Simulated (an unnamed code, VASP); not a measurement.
# Cross-check of Sn between VASP and the unnamed code, part 5 of 5

Aim: how closely do two programs agree when they are given the same cell, functional and k mesh? The structure shown is the end of the unnamed-code relaxation below.

VASP 6.6.1 and the unnamed code.

So far. Step 6 (VASP: single point, PBEsol, pair 2): The run ends at a pressure of -1.55 GPa.

**9. VASP: single point, PBEsol, pair 3**

Level of this step: PBEsol; plane waves and PAW (Sn_d) (VASP).

The same cell, functional, mesh and smearing now go to VASP, with its own data sets.

INCAR

```
SYSTEM = Sn
PREC = Accurate
ENCUT = 500
EDIFF = 1E-06
NELM = 120
ISMEAR = 0
SIGMA = 0.015
LREAL = .FALSE.
ALGO = Normal
GGA = PS
NBANDS = 20
LORBIT = 11
LWAVE = .FALSE.
LCHARG = .FALSE.
ISIF = 2
ISYM = 2
LASPH = .TRUE.
GGA_COMPAT = .FALSE.
KPAR = 2
```

POSCAR

```
Sn
1.0
   -0.0042635848      3.3316641778      3.3316641778
    3.3316641778     -0.0042635848      3.3316641778
    3.3316641778      3.3316641778     -0.0042635848
Sn
2
Direct
    0.4998272586      0.4998272586      0.4998272586
    0.7501727414      0.7501727414      0.7501727414
```

KPOINTS

```
Points of the shifted mesh
1728
Reciprocal
 0.0416666667  0.0416666667  0.0416666667 1
 0.0416666667  0.0416666667  0.1250000000 1
 0.0416666667  0.0416666667  0.2083333333 1
 0.0416666667  0.0416666667  0.2916666667 1
 0.0416666667  0.0416666667  0.3750000000 1
 0.0416666667  0.0416666667  0.4583333333 1
 0.0416666667  0.0416666667  0.5416666667 1
 0.0416666667  0.0416666667  0.6250000000 1
 0.0416666667  0.0416666667  0.7083333333 1
 0.0416666667  0.0416666667  0.7916666667 1
 0.0416666667  0.0416666667  0.8750000000 1
 0.0416666667  0.0416666667  0.9583333333 1
 0.0416666667  0.1250000000  0.0416666667 1
 0.0416666667  0.1250000000  0.1250000000 1
 0.0416666667  0.1250000000  0.2083333333 1
 0.0416666667  0.1250000000  0.2916666667 1
 0.0416666667  0.1250000000  0.3750000000 1
 0.0416666667  0.1250000000  0.4583333333 1
 0.0416666667  0.1250000000  0.5416666667 1
 0.0416666667  0.1250000000  0.6250000000 1
 0.0416666667  0.1250000000  0.7083333333 1
 0.0416666667  0.1250000000  0.7916666667 1
 0.0416666667  0.1250000000  0.8750000000 1
 0.0416666667  0.1250000000  0.9583333333 1
 0.0416666667  0.2083333333  0.0416666667 1
 0.0416666667  0.2083333333  0.1250000000 1
 0.0416666667  0.2083333333  0.2083333333 1
 0.0416666667  0.2083333333  0.2916666667 1
 0.0416666667  0.2083333333  0.3750000000 1
 0.0416666667  0.2083333333  0.4583333333 1
 0.0416666667  0.2083333333  0.5416666667 1
 0.0416666667  0.2083333333  0.6250000000 1
 0.0416666667  0.2083333333  0.7083333333 1
 0.0416666667  0.2083333333  0.7916666667 1
 0.0416666667  0.2083333333  0.8750000000 1
 0.0416666667  0.2083333333  0.9583333333 1
 0.0416666667  0.2916666667  0.0416666667 1
 0.0416666667  0.2916666667  0.1250000000 1
 0.0416666667  0.2916666667  0.2083333333 1
 0.0416666667  0.2916666667  0.2916666667 1
 0.0416666667  0.2916666667  0.3750000000 1
 0.0416666667  0.2916666667  0.4583333333 1
 0.0416666667  0.2916666667  0.5416666667 1
 0.0416666667  0.2916666667  0.6250000000 1
 0.0416666667  0.2916666667  0.7083333333 1
 0.0416666667  0.2916666667  0.7916666667 1
 0.0416666667  0.2916666667  0.8750000000 1
 0.0416666667  0.2916666667  0.9583333333 1
 0.0416666667  0.3750000000  0.0416666667 1
 0.0416666667  0.3750000000  0.1250000000 1
 0.0416666667  0.3750000000  0.2083333333 1
 0.0416666667  0.3750000000  0.2916666667 1
 0.0416666667  0.3750000000  0.3750000000 1
 0.0416666667  0.3750000000  0.4583333333 1
 0.0416666667  0.3750000000  0.5416666667 1
 0.0416666667  0.3750000000  0.6250000000 1
 0.0416666667  0.3750000000  0.7083333333 1
 0.0416666667  0.3750000000  0.7916666667 1
 0.0416666667  0.3750000000  0.8750000000 1
 0.0416666667  0.3750000000  0.9583333333 1
 0.0416666667  0.4583333333  0.0416666667 1
 0.0416666667  0.4583333333  0.1250000000 1
 0.0416666667  0.4583333333  0.2083333333 1
 0.0416666667  0.4583333333  0.2916666667 1
 0.0416666667  0.4583333333  0.3750000000 1
 0.0416666667  0.4583333333  0.4583333333 1
 0.0416666667  0.4583333333  0.5416666667 1
 0.0416666667  0.4583333333  0.6250000000 1
 0.0416666667  0.4583333333  0.7083333333 1
 0.0416666667  0.4583333333  0.7916666667 1
 0.0416666667  0.4583333333  0.8750000000 1
 0.0416666667  0.4583333333  0.9583333333 1
 0.0416666667  0.5416666667  0.0416666667 1
 0.0416666667  0.5416666667  0.1250000000 1
 0.0416666667  0.5416666667  0.2083333333 1
 0.0416666667  0.5416666667  0.2916666667 1
 0.0416666667  0.5416666667  0.3750000000 1
 0.0416666667  0.5416666667  0.4583333333 1
 0.0416666667  0.5416666667  0.5416666667 1
 0.0416666667  0.5416666667  0.6250000000 1
 0.0416666667  0.5416666667  0.7083333333 1
 0.0416666667  0.5416666667  0.7916666667 1
 0.0416666667  0.5416666667  0.8750000000 1
 0.0416666667  0.5416666667  0.9583333333 1
 0.0416666667  0.6250000000  0.0416666667 1
 0.0416666667  0.6250000000  0.1250000000 1
 0.0416666667  0.6250000000  0.2083333333 1
 0.0416666667  0.6250000000  0.2916666667 1
 0.0416666667  0.6250000000  0.3750000000 1
 0.0416666667  0.6250000000  0.4583333333 1
 0.0416666667  0.6250000000  0.5416666667 1
 0.0416666667  0.6250000000  0.6250000000 1
 0.0416666667  0.6250000000  0.7083333333 1
 0.0416666667  0.6250000000  0.7916666667 1
 0.0416666667  0.6250000000  0.8750000000 1
 0.0416666667  0.6250000000  0.9583333333 1
 0.0416666667  0.7083333333  0.0416666667 1
 0.0416666667  0.7083333333  0.1250000000 1
 0.0416666667  0.7083333333  0.2083333333 1
 0.0416666667  0.7083333333  0.2916666667 1
 0.0416666667  0.7083333333  0.3750000000 1
 0.0416666667  0.7083333333  0.4583333333 1
 0.0416666667  0.7083333333  0.5416666667 1
 0.0416666667  0.7083333333  0.6250000000 1
 0.0416666667  0.7083333333  0.7083333333 1
 0.0416666667  0.7083333333  0.7916666667 1
 0.0416666667  0.7083333333  0.8750000000 1
 0.0416666667  0.7083333333  0.9583333333 1
 0.0416666667  0.7916666667  0.0416666667 1
 0.0416666667  0.7916666667  0.1250000000 1
 0.0416666667  0.7916666667  0.2083333333 1
 0.0416666667  0.7916666667  0.2916666667 1
[... 1390 lines left out ...]
 0.8750000000  0.4583333333  0.1250000000 1
 0.8750000000  0.4583333333  0.2083333333 1
 0.8750000000  0.4583333333  0.2916666667 1
 0.8750000000  0.4583333333  0.3750000000 1
 0.8750000000  0.4583333333  0.4583333333 1
 0.8750000000  0.4583333333  0.5416666667 1
 0.8750000000  0.4583333333  0.6250000000 1
 0.8750000000  0.4583333333  0.7083333333 1
 0.8750000000  0.4583333333  0.7916666667 1
 0.8750000000  0.4583333333  0.8750000000 1
 0.8750000000  0.4583333333  0.9583333333 1
 0.8750000000  0.5416666667  0.0416666667 1
 0.8750000000  0.5416666667  0.1250000000 1
 0.8750000000  0.5416666667  0.2083333333 1
 0.8750000000  0.5416666667  0.2916666667 1
 0.8750000000  0.5416666667  0.3750000000 1
 0.8750000000  0.5416666667  0.4583333333 1
 0.8750000000  0.5416666667  0.5416666667 1
 0.8750000000  0.5416666667  0.6250000000 1
 0.8750000000  0.5416666667  0.7083333333 1
 0.8750000000  0.5416666667  0.7916666667 1
 0.8750000000  0.5416666667  0.8750000000 1
 0.8750000000  0.5416666667  0.9583333333 1
 0.8750000000  0.6250000000  0.0416666667 1
 0.8750000000  0.6250000000  0.1250000000 1
 0.8750000000  0.6250000000  0.2083333333 1
 0.8750000000  0.6250000000  0.2916666667 1
 0.8750000000  0.6250000000  0.3750000000 1
 0.8750000000  0.6250000000  0.4583333333 1
 0.8750000000  0.6250000000  0.5416666667 1
 0.8750000000  0.6250000000  0.6250000000 1
 0.8750000000  0.6250000000  0.7083333333 1
 0.8750000000  0.6250000000  0.7916666667 1
 0.8750000000  0.6250000000  0.8750000000 1
 0.8750000000  0.6250000000  0.9583333333 1
 0.8750000000  0.7083333333  0.0416666667 1
 0.8750000000  0.7083333333  0.1250000000 1
 0.8750000000  0.7083333333  0.2083333333 1
 0.8750000000  0.7083333333  0.2916666667 1
 0.8750000000  0.7083333333  0.3750000000 1
 0.8750000000  0.7083333333  0.4583333333 1
 0.8750000000  0.7083333333  0.5416666667 1
 0.8750000000  0.7083333333  0.6250000000 1
 0.8750000000  0.7083333333  0.7083333333 1
 0.8750000000  0.7083333333  0.7916666667 1
 0.8750000000  0.7083333333  0.8750000000 1
 0.8750000000  0.7083333333  0.9583333333 1
 0.8750000000  0.7916666667  0.0416666667 1
 0.8750000000  0.7916666667  0.1250000000 1
 0.8750000000  0.7916666667  0.2083333333 1
 0.8750000000  0.7916666667  0.2916666667 1
 0.8750000000  0.7916666667  0.3750000000 1
 0.8750000000  0.7916666667  0.4583333333 1
 0.8750000000  0.7916666667  0.5416666667 1
 0.8750000000  0.7916666667  0.6250000000 1
 0.8750000000  0.7916666667  0.7083333333 1
 0.8750000000  0.7916666667  0.7916666667 1
 0.8750000000  0.7916666667  0.8750000000 1
 0.8750000000  0.7916666667  0.9583333333 1
 0.8750000000  0.8750000000  0.0416666667 1
 0.8750000000  0.8750000000  0.1250000000 1
 0.8750000000  0.8750000000  0.2083333333 1
 0.8750000000  0.8750000000  0.2916666667 1
 0.8750000000  0.8750000000  0.3750000000 1
 0.8750000000  0.8750000000  0.4583333333 1
 0.8750000000  0.8750000000  0.5416666667 1
 0.8750000000  0.8750000000  0.6250000000 1
 0.8750000000  0.8750000000  0.7083333333 1
 0.8750000000  0.8750000000  0.7916666667 1
 0.8750000000  0.8750000000  0.8750000000 1
 0.8750000000  0.8750000000  0.9583333333 1
 0.8750000000  0.9583333333  0.0416666667 1
 0.8750000000  0.9583333333  0.1250000000 1
 0.8750000000  0.9583333333  0.2083333333 1
 0.8750000000  0.9583333333  0.2916666667 1
 0.8750000000  0.9583333333  0.3750000000 1
 0.8750000000  0.9583333333  0.4583333333 1
 0.8750000000  0.9583333333  0.5416666667 1
 0.8750000000  0.9583333333  0.6250000000 1
 0.8750000000  0.9583333333  0.7083333333 1
 0.8750000000  0.9583333333  0.7916666667 1
 0.8750000000  0.9583333333  0.8750000000 1
 0.8750000000  0.9583333333  0.9583333333 1
 0.9583333333  0.0416666667  0.0416666667 1
 0.9583333333  0.0416666667  0.1250000000 1
 0.9583333333  0.0416666667  0.2083333333 1
 0.9583333333  0.0416666667  0.2916666667 1
 0.9583333333  0.0416666667  0.3750000000 1
 0.9583333333  0.0416666667  0.4583333333 1
 0.9583333333  0.0416666667  0.5416666667 1
 0.9583333333  0.0416666667  0.6250000000 1
 0.9583333333  0.0416666667  0.7083333333 1
 0.9583333333  0.0416666667  0.7916666667 1
 0.9583333333  0.0416666667  0.8750000000 1
 0.9583333333  0.0416666667  0.9583333333 1
 0.9583333333  0.1250000000  0.0416666667 1
 0.9583333333  0.1250000000  0.1250000000 1
 0.9583333333  0.1250000000  0.2083333333 1
 0.9583333333  0.1250000000  0.2916666667 1
 0.9583333333  0.1250000000  0.3750000000 1
 0.9583333333  0.1250000000  0.4583333333 1
 0.9583333333  0.1250000000  0.5416666667 1
 0.9583333333  0.1250000000  0.6250000000 1
 0.9583333333  0.1250000000  0.7083333333 1
 0.9583333333  0.1250000000  0.7916666667 1
 0.9583333333  0.1250000000  0.8750000000 1
 0.9583333333  0.1250000000  0.9583333333 1
 0.9583333333  0.2083333333  0.0416666667 1
 0.9583333333  0.2083333333  0.1250000000 1
 0.9583333333  0.2083333333  0.2083333333 1
 0.9583333333  0.2083333333  0.2916666667 1
 0.9583333333  0.2083333333  0.3750000000 1
 0.9583333333  0.2083333333  0.4583333333 1
 0.9583333333  0.2083333333  0.5416666667 1
 0.9583333333  0.2083333333  0.6250000000 1
 0.9583333333  0.2083333333  0.7083333333 1
 0.9583333333  0.2083333333  0.7916666667 1
 0.9583333333  0.2083333333  0.8750000000 1
 0.9583333333  0.2083333333  0.9583333333 1
 0.9583333333  0.2916666667  0.0416666667 1
 0.9583333333  0.2916666667  0.1250000000 1
 0.9583333333  0.2916666667  0.2083333333 1
 0.9583333333  0.2916666667  0.2916666667 1
 0.9583333333  0.2916666667  0.3750000000 1
 0.9583333333  0.2916666667  0.4583333333 1
 0.9583333333  0.2916666667  0.5416666667 1
 0.9583333333  0.2916666667  0.6250000000 1
 0.9583333333  0.2916666667  0.7083333333 1
 0.9583333333  0.2916666667  0.7916666667 1
 0.9583333333  0.2916666667  0.8750000000 1
 0.9583333333  0.2916666667  0.9583333333 1
 0.9583333333  0.3750000000  0.0416666667 1
 0.9583333333  0.3750000000  0.1250000000 1
 0.9583333333  0.3750000000  0.2083333333 1
 0.9583333333  0.3750000000  0.2916666667 1
 0.9583333333  0.3750000000  0.3750000000 1
 0.9583333333  0.3750000000  0.4583333333 1
 0.9583333333  0.3750000000  0.5416666667 1
 0.9583333333  0.3750000000  0.6250000000 1
 0.9583333333  0.3750000000  0.7083333333 1
 0.9583333333  0.3750000000  0.7916666667 1
 0.9583333333  0.3750000000  0.8750000000 1
 0.9583333333  0.3750000000  0.9583333333 1
 0.9583333333  0.4583333333  0.0416666667 1
 0.9583333333  0.4583333333  0.1250000000 1
 0.9583333333  0.4583333333  0.2083333333 1
 0.9583333333  0.4583333333  0.2916666667 1
 0.9583333333  0.4583333333  0.3750000000 1
 0.9583333333  0.4583333333  0.4583333333 1
 0.9583333333  0.4583333333  0.5416666667 1
 0.9583333333  0.4583333333  0.6250000000 1
 0.9583333333  0.4583333333  0.7083333333 1
 0.9583333333  0.4583333333  0.7916666667 1
 0.9583333333  0.4583333333  0.8750000000 1
 0.9583333333  0.4583333333  0.9583333333 1
 0.9583333333  0.5416666667  0.0416666667 1
 0.9583333333  0.5416666667  0.1250000000 1
 0.9583333333  0.5416666667  0.2083333333 1
 0.9583333333  0.5416666667  0.2916666667 1
 0.9583333333  0.5416666667  0.3750000000 1
 0.9583333333  0.5416666667  0.4583333333 1
 0.9583333333  0.5416666667  0.5416666667 1
 0.9583333333  0.5416666667  0.6250000000 1
 0.9583333333  0.5416666667  0.7083333333 1
 0.9583333333  0.5416666667  0.7916666667 1
 0.9583333333  0.5416666667  0.8750000000 1
 0.9583333333  0.5416666667  0.9583333333 1
 0.9583333333  0.6250000000  0.0416666667 1
 0.9583333333  0.6250000000  0.1250000000 1
 0.9583333333  0.6250000000  0.2083333333 1
 0.9583333333  0.6250000000  0.2916666667 1
 0.9583333333  0.6250000000  0.3750000000 1
 0.9583333333  0.6250000000  0.4583333333 1
 0.9583333333  0.6250000000  0.5416666667 1
 0.9583333333  0.6250000000  0.6250000000 1
 0.9583333333  0.6250000000  0.7083333333 1
 0.9583333333  0.6250000000  0.7916666667 1
 0.9583333333  0.6250000000  0.8750000000 1
 0.9583333333  0.6250000000  0.9583333333 1
 0.9583333333  0.7083333333  0.0416666667 1
 0.9583333333  0.7083333333  0.1250000000 1
 0.9583333333  0.7083333333  0.2083333333 1
 0.9583333333  0.7083333333  0.2916666667 1
 0.9583333333  0.7083333333  0.3750000000 1
 0.9583333333  0.7083333333  0.4583333333 1
 0.9583333333  0.7083333333  0.5416666667 1
 0.9583333333  0.7083333333  0.6250000000 1
 0.9583333333  0.7083333333  0.7083333333 1
 0.9583333333  0.7083333333  0.7916666667 1
 0.9583333333  0.7083333333  0.8750000000 1
 0.9583333333  0.7083333333  0.9583333333 1
 0.9583333333  0.7916666667  0.0416666667 1
 0.9583333333  0.7916666667  0.1250000000 1
 0.9583333333  0.7916666667  0.2083333333 1
 0.9583333333  0.7916666667  0.2916666667 1
 0.9583333333  0.7916666667  0.3750000000 1
 0.9583333333  0.7916666667  0.4583333333 1
 0.9583333333  0.7916666667  0.5416666667 1
 0.9583333333  0.7916666667  0.6250000000 1
 0.9583333333  0.7916666667  0.7083333333 1
 0.9583333333  0.7916666667  0.7916666667 1
 0.9583333333  0.7916666667  0.8750000000 1
 0.9583333333  0.7916666667  0.9583333333 1
 0.9583333333  0.8750000000  0.0416666667 1
 0.9583333333  0.8750000000  0.1250000000 1
 0.9583333333  0.8750000000  0.2083333333 1
 0.9583333333  0.8750000000  0.2916666667 1
 0.9583333333  0.8750000000  0.3750000000 1
 0.9583333333  0.8750000000  0.4583333333 1
 0.9583333333  0.8750000000  0.5416666667 1
 0.9583333333  0.8750000000  0.6250000000 1
 0.9583333333  0.8750000000  0.7083333333 1
 0.9583333333  0.8750000000  0.7916666667 1
 0.9583333333  0.8750000000  0.8750000000 1
 0.9583333333  0.8750000000  0.9583333333 1
 0.9583333333  0.9583333333  0.0416666667 1
 0.9583333333  0.9583333333  0.1250000000 1
 0.9583333333  0.9583333333  0.2083333333 1
 0.9583333333  0.9583333333  0.2916666667 1
 0.9583333333  0.9583333333  0.3750000000 1
 0.9583333333  0.9583333333  0.4583333333 1
 0.9583333333  0.9583333333  0.5416666667 1
 0.9583333333  0.9583333333  0.6250000000 1
 0.9583333333  0.9583333333  0.7083333333 1
 0.9583333333  0.9583333333  0.7916666667 1
 0.9583333333  0.9583333333  0.8750000000 1
 0.9583333333  0.9583333333  0.9583333333 1
```

Potentials, in the order of the species: Sn_d (PBE family, release 64).

The run is started by

```
> mpirun -np 2 vasp_std
```

Numbers of over 12 decimals in the logs are rounded to 6 here.

The log of the run:

```text
[... set-up lines as in an earlier step ...]
 entering main loop
       N       E                     dE             d eps       ncg     rms          rms(c)
DAV:   1     0.219722063032E+03    0.21972E+03   -0.14737E+04 69560   0.193E+03
DAV:   2     0.148002157692E+02   -0.20492E+03   -0.20123E+03 69332   0.434E+02
DAV:   3    -0.776345133528E+01   -0.22564E+02   -0.22430E+02 79320   0.141E+02
DAV:   4    -0.849425963911E+01   -0.73081E+00   -0.73041E+00 78132   0.287E+01
[...]
DAV:  10    -0.843614396512E+01   -0.16730E-04   -0.24567E-05 82224   0.425E-02    0.550E-03
DAV:  11    -0.843614597076E+01   -0.20056E-05   -0.26695E-06 59916   0.129E-02    0.781E-04
DAV:  12    -0.843614593069E+01    0.40070E-07   -0.19711E-07 49772   0.594E-03
   1 F= -.84361459E+01 E0= -.84361442E+01  d E =-.337090E-05
```

Hardware: 2 MPI ranks of Intel Xeon 6975P-C (Granite Rapids), shared host.

OUTCAR, selected parts (step 9):

```text
  Total       -1.0070051     -1.0070051     -1.0070051     -0.0000599     -0.0000599     -0.0000599
  in kB      -21.7718701    -21.7718701    -21.7718701     -0.0012942     -0.0012942     -0.0012942
  external PRESSURE =     -21.7718701 kB  Pullay stress =       0.0000000 kB

 POSITION                                       TOTAL-FORCE (eV/Angst)
 -----------------------------------------------------------------------------------
      3.32838      3.32838      3.32838        -0.000004     -0.000004     -0.000004
      4.99545      4.99545      4.99545         0.000004      0.000004      0.000004
 -----------------------------------------------------------------------------------
    total drift:                                0.000000      0.000000      0.000000

  FREE ENERGIE OF THE ION-ELECTRON SYSTEM (eV)
  ---------------------------------------------------
  free  energy   TOTEN  =        -8.4361459307 eV

  energy  without entropy=       -8.4361425598  energy(sigma->0) =       -8.43614425

[... 1 part as in an earlier step ...]

[... 2 further parts left out ...]
[key lines of the parts left out:]
E-fermi :   4.6795
```

The run ends at a pressure of -2.18 GPa.

**10. Comparison**

The two programs side by side:

```tsv
quantity	unnamed code	VASP	difference
pressure (GPa)	-2.12	-2.18	+0.06
```

**11. Results**

```json
{
 "difference in gap on the k mesh (single point, PBEsol, pair 1)": "-0.0034 eV",
 "difference in pressure (single point, PBEsol, pair 2)": "0.058 GPa",
 "difference in pressure (single point, PBEsol, pair 3)": "0.057 GPa"
}
```

In words: The difference in pressure is 0.058 GPa (single point, PBEsol, pair 2), within the 1 GPa picked in this series as the mark of a large difference. 5 further pairs of this series are not shown here. How closely two codes agree says nothing of how well the functional describes the real material.

[Lines on the potential files, build, host, timing and source positions are cut from VASP's logs without a mark.]

[Logs are printed without paths, hosts, clocks, repeated set-up lines and the standing remarks that a program may print on its own settings, such as how far it seeks lower states.]

[Hosts, paths, dates, database ids (printed as entryN), source tags and the programs' standing remarks are cut or masked in the printed files.]

[VASP runs that did not converge can be left out without a line of their own.]
